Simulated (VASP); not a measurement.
# BP, rigid-band doping: which settings are enough?

BP, F-43m (no. 216), 2 atoms in the cell. PBEsol, rigid bands at a fixed Fermi level; PAW potentials P, B (PBE set). VASP 6.6.1.

Wanted: carrier densities within 10 %.

Carrier densities: for Fermi levels at -0.1, 0 and 0.05 eV from the valence top, then at -0.05, 0 and 0.1 eV from the conduction bottom; negative numbers are holes.

POSCAR:
```
BP
1.0
    0.0000000000      2.2690000000      2.2690000000
    2.2690000000      0.0000000000      2.2690000000
    2.2690000000      2.2690000000      0.0000000000
P B
1 1
Direct
    0.7500000000      0.7500000000      0.7500000000
    0.0000000000      0.0000000000      0.0000000000
```

The series start from k mesh: 18 × 18 × 18; Cutoff ENCUT (eV): 400. Each series keeps the choices made before it, and each single choice may use up half of a tolerance.

## k mesh

| k mesh | Carrier densities, largest deviation | Time (s) |
|---|---|---|
| 8 × 8 × 8 | 421 % | 15 |
| 12 × 12 × 12 | 73 % | 15 |
| 18 × 18 × 18 | 32 % | 26 |
| 24 × 24 × 24 | 2 % | 36 |
| 32 × 32 × 32 (reference) | 0 % | 72 |

Chosen: 24 × 24 × 24, the loosest value from which every tighter one stays within half of the tolerance.

## Cutoff ENCUT (eV)

| Cutoff ENCUT (eV) | Carrier densities, largest deviation | Time (s) |
|---|---|---|
| 250 | 7.8 % | 21 |
| 300 | 0.24 % | 21 |
| 350 | 0.14 % | 26 |
| 400 | 0.076 % | 36 |
| 500 | 0.1 % | 36 |
| 600 | 0.03 % | 55 |
| 750 (reference) | 0 % | 64 |

Chosen: 300.

## All choices together

| Input | Carrier densities, largest deviation | Time (s) |
|---|---|---|
| the mesh of a ground-state run (naive) | 421 % | 15 |
| chosen settings | 2.1 % | 21 |
| reference settings throughout | 0 % | 142 |

The tolerance is met.

Values of the reference run: Carrier densities: -3.39e20, -1.24e20, -6.8e19, 7.97e19, 1.47e20, 4.1e20 cm^-3.

## The input

INCAR.step1:
```
SYSTEM = BP
PREC = Accurate
ENCUT = 300
EDIFF = 1E-6
ISMEAR = 0
SIGMA = 0.02
LASPH = .True.
LREAL = .False.
ALGO = Normal
NELM = 120
LWAVE = .False.
LCHARG = .True.
NBANDS = 11
KPAR = 2
GGA = PS
```

INCAR.step2, as INCAR.step1 but for:
```
- LWAVE = .False.
- LCHARG = .True.
+ LCHARG = .False.
+ ISTART = 0
+ LWAVE = .True.
+ ICHARG = 11
```

INCAR.step3:
```
SYSTEM = BP
PREC = Accurate
ENCUT = 300
EDIFF = 1E-6
ISMEAR = -1
SIGMA = 0.06894
LASPH = .True.
LREAL = .False.
ALGO = None
NELM = 1
LCHARG = .False.
NBANDS = 11
GGA = PS
ISTART = 1
LWAVE = .False.
ICHARG = 11
KPAR = 2
EFERMI = 7.3154
```

INCAR.step4, as INCAR.step3 but for:
```
- EFERMI = 7.3154
+ EFERMI = 7.4154
```

INCAR.step5 to INCAR.step8 change the same tags: EFERMI = 7.4654, 8.486, 8.536, 8.636.

KPOINTS.step1:
```
k-points
0
Gamma
  8 8 8
```

KPOINTS.step2:
```
Automatic mesh
0
Gamma
  24 24 24
  0 0 0
```

Commands (each step's output is kept before the next begins):
```
cat potpaw_PBE.64/P/POTCAR potpaw_PBE.64/B/POTCAR > POTCAR
cp INCAR.step1 INCAR
cp KPOINTS.step1 KPOINTS
mpirun -np 2 vasp_std > vasp.out
cp INCAR.step2 INCAR
cp KPOINTS.step2 KPOINTS
mpirun -np 2 vasp_std > vasp.out
cp INCAR.step3 INCAR
mpirun -np 2 vasp_std > vasp.out
cp INCAR.step4 INCAR
mpirun -np 2 vasp_std > vasp.out
cp INCAR.step5 INCAR
mpirun -np 2 vasp_std > vasp.out
cp INCAR.step6 INCAR
mpirun -np 2 vasp_std > vasp.out
cp INCAR.step7 INCAR
mpirun -np 2 vasp_std > vasp.out
cp INCAR.step8 INCAR
mpirun -np 2 vasp_std > vasp.out
```

The chosen input took VASP 6.6.1 21 s on 2 cores (AMD EPYC 7R43 (Zen 3)), a shared host.
